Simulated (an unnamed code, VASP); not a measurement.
# SnS2 (Berndtite-2T): VASP beside the unnamed code, part 2 of 2

One calculation is typed for both programs; each brings its own data sets. How far apart do they land? The cell is taken from a series of runs on this material, whose earlier steps may have relaxed, scaled, displaced or heated it; both programs get it as it stands.

VASP 6.6.1 and the unnamed code.

So far: Starting point; VASP: zone-centre phonons, PBE with D3(BJ).

## (3) the unnamed code: zone-centre phonons, PBE with D3(BJ)

Level of this step: the unnamed code beside VASP: Kohn-Sham DFT, plane waves, PBE with D3(BJ) (unnamed code).

The unnamed code runs on its PAW soft_1 files.

The same cell, functional and mesh now go to the unnamed code, which takes its cutoff from its data sets.

input.yaml

```yaml
crystal:
  lattice:
    - [3.6328472369, 0.0, 0.0]
    - [-1.8164236185, 3.1461379952, 0.0]
    - [0.0, 0.0, 5.8565656587]
  atoms:
    - { symbol: S, position: [0.3333333333, 0.6666666667, 0.2546204265] }
    - { symbol: S, position: [0.6666666667, 0.3333333333, 0.7453795735] }
    - { symbol: Sn, position: [0.0, 0.0, 0.0] }
kpoints:
  mp_grid: { grid: [12, 12, 8] }
hamiltonian:
  xc: pbe
  dispersion: d3bj
  pseudopotentials: { kind: paw, paw: { folder: soft_1 } }
scf:
  occupations: { method: fixed }
output:
  eigenvalues: true
phonons:
  method: dfpt
  dielectric: true
  rigid_motions: translations
```

Launch:

```bash
> dft run input.yaml --threads 4 --pin off --max-ram 10240MiB --backend cpu --events-out ev --progress --plain --runs-dir out
```

Numbers of over 12 decimals in the logs are rounded to 6 here.

Output:

```text
Engine: dft, aarch64-unknown-linux-gnu
Pseudopotentials: kind: paw
Pseudopotential: S, paw, valence charge 6, recommended cutoff 420 eV (normal), soft_1/S.paw
Pseudopotential: Sn, paw, valence charge 14, recommended cutoff 420 eV (normal), soft_1/Sn.paw
Functional definition: PBE
  parameter kappa = 0.804
  parameter beta = 0.066725
  exchange = pbe_x(kappa = kappa, mu = beta*pi^2/3)
  correlation = pbe_c(beta = beta)
Crystal: 3 atoms, lattice volume = 66.937 Å³
Basis set: ecut = 420 eV, 1315 PW (Γ), exchange–correlation on 50×50×80 points (8 copies of the dense FFT grid, shifted against one another)
Bands: 17, of which v1, the nominal top of the filled ones, is band 13 counted from 1 (12 counted from 0)
Symmetry: 12 space group operations
k-points: 320 of 1152 (irreducible under 2 space group operations, time reversal used)
Non-local potential: S, projectors of the file, l = 0: 2, l = 1: 2, l = 2: 1
Non-local potential: Sn, projectors of the file, l = 0: 2, l = 1: 2, l = 2: 2, l = 3: 1
PAW form: soft (Blöchl's): semilocal exchange-correlation on the pseudo side does not see the compensation charge
PAW one-centre angular grid: S, 110 points (default); XC on 64 Gauss nodes
PAW one-centre angular grid: Sn, 590 points (default); XC on 64 Gauss nodes
Initial density: superposition of atomic densities (chi_scale 0.1, normalization cell, long waves kept (reshape's long-wave potential 0.08 eV rms))
Initial wavefunctions: pseudopotential atomic-orbital guess
Functional: x = pbe(κ = 0.804, μ = 0.219515), c = pbe(β = 0.066725)
SCF iter   1: F=—  HF=-7830.682811 eV  |F-HF|=—  |Δ(HF+E_count)|=         —  Δρ=3.26e-2  dr2=8.46e-1  ethr=3.10e-3  ⟨swp⟩=5.0  Hψ=26880  notcnv=0  defer=617
preconditioner: auto → Resta (q_TF=auto, 2.330 Å⁻¹)  ε∞=3.0  [insulator: Δε(μ)=1.502 eV  Ē_g=16.217 eV  n_scr=22 (ndim 8)  ℏωp=23.1 eV  f_vac=0.004  ε∞_Penn≈3.0]
SCF iter   2: F=—  HF=-7830.492715 eV  |F-HF|=—  |Δ(HF+E_count)|=   1.90e-1  Δρ=1.70e-2  dr2=1.87e-1  ethr=3.10e-3  ⟨swp⟩=2.0  Hψ=8545  notcnv=0  defer=607
SCF iter   3: F=—  HF=-7830.469134 eV  |F-HF|=—  |Δ(HF+E_count)|=   2.36e-2  Δρ=3.28e-3  dr2=5.36e-3  ethr=7.20e-4  ⟨swp⟩=2.0  Hψ=7724  notcnv=0  defer=633
SCF iter   4: F=—  HF=-7830.471409 eV  |F-HF|=—  |Δ(HF+E_count)|=   2.28e-3  Δρ=8.75e-4  dr2=8.14e-4  ethr=2.06e-5  ⟨swp⟩=3.4  Hψ=11039  notcnv=0  defer=635
SCF iter   5: F=—  HF=-7830.471190 eV  |F-HF|=—  |Δ(HF+E_count)|=   2.19e-4  Δρ=2.68e-4  dr2=8.76e-5  ethr=3.13e-6  ⟨swp⟩=2.0  Hψ=10245  notcnv=0  defer=635
SCF iter   6: F=—  HF=-7830.471270 eV  |F-HF|=—  |Δ(HF+E_count)|=   7.99e-5  Δρ=1.98e-4  dr2=6.88e-5  ethr=3.37e-7  ⟨swp⟩=2.9  Hψ=9328  notcnv=0  defer=635
SCF iter   7: F=—  HF=-7830.471254 eV  |F-HF|=—  |Δ(HF+E_count)|=   1.55e-5  Δρ=8.55e-5  dr2=1.02e-5  ethr=2.65e-7  ⟨swp⟩=2.0  Hψ=6371  notcnv=0  defer=290
SCF iter   8: F=—  HF=-7830.471254 eV  |F-HF|=—  |Δ(HF+E_count)|=   1.93e-7  Δρ=7.36e-6  dr2=5.21e-8  ethr=3.94e-8  ⟨swp⟩=2.0  Hψ=7266  notcnv=0  defer=22
SCF iter   9: F=—  HF=-7830.471254 eV  |F-HF|=—  |Δ(HF+E_count)|=   5.47e-7  Δρ=2.64e-6  dr2=1.06e-8  ethr=2.00e-10  ⟨swp⟩=2.8  Hψ=8823  notcnv=0  defer=15
SCF iter  10: F=—  HF=-7830.471254 eV  |F-HF|=—  |Δ(HF+E_count)|=   6.79e-9  Δρ=3.55e-7  dr2=1.09e-10  ethr=4.06e-11  ⟨swp⟩=2.3  Hψ=8013  notcnv=0  defer=15
SCF iter  11: F=-7830.471254 eV  HF=-7830.471254 eV  |F-HF|=5.46e-12  |Δ(HF+E_count)|=  1.96e-10  Δρ=5.49e-8  dr2=2.62e-12  ethr=1.00e-12  ⟨swp⟩=10.2  Hψ=38805  notcnv=0
SCF 1 converged in 11 iterations: F = -7830.471254 eV  dr2 = 2.62e-12
  greatest PAW one-centre occupation: 0.993 electrons in one spin orbital (limit 2), on the Sn atom at site 2 (counted from 0), in its partial waves of l = 2
DFPT response loops at Γ: preconditioner auto → Resta (q_TF=auto, 2.330 Å⁻¹)  ε∞=6.6 (no band partly filled); β = 1.00, the filter's whole step (`scf.mixing.beta` (0.50) is not read by the response loops at its default; to damp them type it under 1.00, their step now; it binds the ground state too); Broyden in place of MSR1
── the response to a field inside a basis, on 12×12×8 k-points: an SCF that follows is theirs, and a resumed run solves both again ──
Bands: 14, of which v1, the nominal top of the filled ones, is band 13 counted from 1 (12 counted from 0)
k-points: 312 of 1152 (irreducible under 4 space group operations)
Initial density: handed on by an earlier stage of this run
Initial wavefunctions: pseudopotential atomic-orbital guess (no wavefunctions were taken with the density)
Eigensolver: Dense (312 Hₖ)
SCF iter   1: F=—  HF=-7830.461877 eV  |F-HF|=—  |Δ(HF+E_count)|=         —  Δρ=1.01e-4  dr2=1.22e-6  ethr=1.00e-1
preconditioner: auto → Resta (q_TF=auto, 2.330 Å⁻¹)  ε∞=4.0  [insulator: Δε(μ)=1.348 eV  Ē_g=13.466 eV  n_scr=22 (ndim 8)  ℏωp=23.1 eV  f_vac=0.019  ε∞_Penn≈4.0]
SCF iter   2: F=—  HF=-7830.461880 eV  |F-HF|=—  |Δ(HF+E_count)|=   3.22e-6  Δρ=5.40e-5  dr2=3.98e-7  ethr=4.68e-9
SCF iter   3: F=-7830.461882 eV  HF=-7830.461882 eV  |F-HF|=7.66e-9  |Δ(HF+E_count)|=   1.32e-6  Δρ=6.65e-6  dr2=1.79e-8  ethr=1.53e-9
SCF 1 converged in 3 iterations: F = -7830.461882 eV  dr2 = 1.79e-8
DFPT response loops at Γ: preconditioner auto → Resta (q_TF=auto, 2.330 Å⁻¹)  ε∞=6.7 (no band partly filled); β = 1.00, the filter's whole step (`scf.mixing.beta` (0.50) is not read by the response loops at its default; to damp them type it under 1.00, their step now; it binds the ground state too); Broyden in place of MSR1
SCF converged after 11 iterations
Free energy (F): -7830.471254 eV
Harris-Foulkes:  -7830.471254 eV  (|F-HF|=5.46e-12)
Internal energy: -7830.471254 eV  (E = F + TS)
E sigma→0 (E₀):  -7830.471254 eV
Fermi energy:    6.780432 eV
--- Per-component energies (eV) ---
  E_band       = -112.977004
  E_kinetic    = 379.826589
  E_local      = -1716.445053  (includes V_loc(G=0)·N_el)
  E_nonlocal   = 214.564771
  E_hartree    = 800.126701
  E_xc         = -302.735205
  E_vxc        = -244.651011  (∫ρ·V_xc dr)
  E_paw        = -5589.163166  (= ΣΔE_a)
  E_vpaw       = -346.526013  (= ΣTr[D̂ρ^β])
  E_aug_tail   = 0.000297  (compensation charges beyond the density's cutoff)
  E_ewald      = -1615.649906
  E_disp       = -0.996282  (pairwise vdW)
  E_smearing   = -0.000000  (= −TS)
  E_closure    = 0.000000  (closes the sum)
  Σ components = -7830.471254   (vs F -7830.471254, Δ=0.00e0)
--- Band table (eV; the first three rows and the last of 320) ---
  k-point 0: bands = [... 9 lower, 6.1758, 6.4249, 6.4249, 6.7478, 8.7061, 10.4795, 12.2517, 12.2517]
  k-point 1: bands = [... 9 lower, 6.1538, 6.3958, 6.4549, 6.4549, 8.9750, 10.4930, 12.2077, 12.2077]
  k-point 2: bands = [... 9 lower, 6.1137, 6.1137, 6.5145, 6.5145, 9.4458, 10.5237, 12.1054, 12.1054]
  k-point 319: bands = [... 9 lower, 3.1852, 3.9800, 6.1273, 6.3081, 9.5539, 11.9130, 12.5273, 13.5273]
--- Phonons (Γ-DFPT): 4 representative perturbations + reference, on 320 of 1152 k-points (Σ response iterations 12) ---
  k mesh reduced under 2 symmetry operations, with k and −k counted as one. Each operation leaves every solved perturbation unchanged. A smaller set is not considered because the run solves the response to a homogeneous field
  ASR residual: 4.153e-5 → 0.000e0 eV/Å²; symmetrization residual: 7.110e-6 eV/Å²
  pairwise dispersion correction: d3bj (s6 = 1.0, s8 = 0.7875, a1 = 0.4289, a2_bohr = 4.4407), with the weights of each atom's references fixed at the reference crystal's, and the forces and stress that the weights' published response gives there kept as a pressure on the atom's counted neighbours (hamiltonian.dispersion)
  ASR residual per site (eV/Å²): 4.15e-5 4.15e-5 2.46e-5
  Γ frequencies (cm⁻¹): 0.00 0.00 0.00 205.48 205.48 206.69 206.69 312.57 340.70
  ε∞ (high-frequency dielectric tensor):
        8.689578     0.000000    -0.000000
        0.000000     8.689578    -0.000000
       -0.000000    -0.000000     6.601384
  ε⁰ (static dielectric tensor: ions relaxed, cell fixed):
       18.714804     0.000000    -0.000000
        0.000000    18.714804    -0.000000
       -0.000000    -0.000000     7.168069
  ε⁰ − ε∞ (ionic part):
       10.025226     0.000000    -0.000000
        0.000000    10.025226    -0.000000
       -0.000000    -0.000000     0.566685
  softest optical mode at Γ: 205.48 cm⁻¹; the repairs (sum rule, projections) moved no ω² at Γ by more than (0.95 cm⁻¹)²
  Born effective charges Z* (e; rows j = field, columns β = displacement):
    site 0:
        -2.44811   -0.00000    0.00000
        -0.00000   -2.44811    0.00000
         0.00000    0.00000   -0.96507
    site 1:
        -2.44811   -0.00000    0.00000
        -0.00000   -2.44811    0.00000
         0.00000    0.00000   -0.96507
    site 2:
         4.89621    0.00000   -0.00000
         0.00000    4.89621   -0.00000
        -0.00000   -0.00000    1.93014
  Z* charge neutrality: 1.303e-3 e pre-enforcement
  solved inside a basis spanned on kpoints, on 12×12×8 k-points, its susceptibility summed on 16×16×8: ε∞ is read to err by 3.8e-2, Z* by 2.5e-2 e (field_mesh: kpoints solves on kpoints); Z* is corrected for what the basis lacks
  optical modes at Γ without the LO–TO term, one row a degenerate level:
      ω (cm⁻¹)  modes    IR ((D/Å)²/amu)
        205.48      2            26.5693
        206.69      2             0.0000
        312.57      1             0.0000
        340.70      1             2.0645
  optical modes at Γ + LO–TO along q̂ = [1.0000, 0.0000, 0.0000]:
      ω (cm⁻¹)  modes    IR ((D/Å)²/amu)
        205.48      1            13.2846
        206.69      2             0.0000
[...]
optical modes at Γ + LO–TO along q̂ = [0.0000, 1.0000, 0.0000]:
      ω (cm⁻¹)  modes    IR ((D/Å)²/amu)
[...]
206.69      2             0.0000
        301.56      1            13.2846
        312.57      1             0.0000
        340.70      1             2.0645
  optical modes at Γ + LO–TO along q̂ = [0.0000, 0.0000, 1.0000]:
      ω (cm⁻¹)  modes    IR ((D/Å)²/amu)
        205.48      2            26.5693
        206.69      2             0.0000
        312.57      1             0.0000
        355.03      1             2.0645
```

Elapsed: 1.8 min, on 4 threads of Arm Neoverse V2, shared host; peak memory 1.6 GiB.

The column dr2 measures how far the density is from self-consistency, as an energy; F and HF (Harris–Foulkes) agree once it is small.

## (4) Differences

Known differences besides the potentials themselves: fixed occupations in the unnamed code, narrow Gaussian smearing in VASP; the cutoff is 420 eV in the unnamed code and 500 eV in VASP; the unnamed code takes the dispersion share of the force constants at frozen C6 weights, VASP differentiates the full forces; VASP uses finite displacements, the unnamed code perturbation theory. Total energies have different zeros and are not compared.

Both answers:

```tsv
quantity	unnamed code	VASP	difference
optical mode 1 to 2 (cm⁻¹)	205.5	204.1	+0.67 %
optical mode 3 to 4 (cm⁻¹)	206.7	205.5	+0.56 %
optical mode 5 (cm⁻¹)	312.6	312.6	-0.02 %
optical mode 6 (cm⁻¹)	340.7	341.0	-0.08 %
```

Modes are paired by rising frequency, not by their patterns, so a pair may set unlike modes beside each other; they are those without the splitting of longitudinal modes.

## (5) Summary of results

```yaml
r_m_s_difference_of_the_optical_zone_centre_modes_each_program_s_sorted_by_frequency_zone_centre_phonons_pbe_with_d3_bj: 1.0 cm⁻¹
difference_in_optical_mode_1_to_2_zone_centre_phonons_pbe_with_d3_bj: +0.7 %
```

The r.m.s. difference of the optical zone-centre modes, each program's sorted by frequency is 1.0 cm⁻¹ (zone-centre phonons, PBE with D3(BJ)). Among the rows given in per cent, the largest difference of the zone-centre phonons, PBE with D3(BJ) pair is in optical mode 1 to 2, +0.7 %. Such differences can come from data sets, numerical settings and the points named under the comparisons, not from the functional's error against experiment.

[Lines on the potential files, build, host, timing and source positions are cut from VASP's logs without a mark.]

[Logs are printed without paths, hosts, clocks, repeated set-up lines and the standing remarks that a program may print on its own settings, such as how far it seeks lower states.]

[Hosts, paths, dates, database ids (printed as entryN), source tags and the programs' standing remarks are cut or masked in the printed files.]

[VASP runs that did not converge can be left out without a line of their own.]
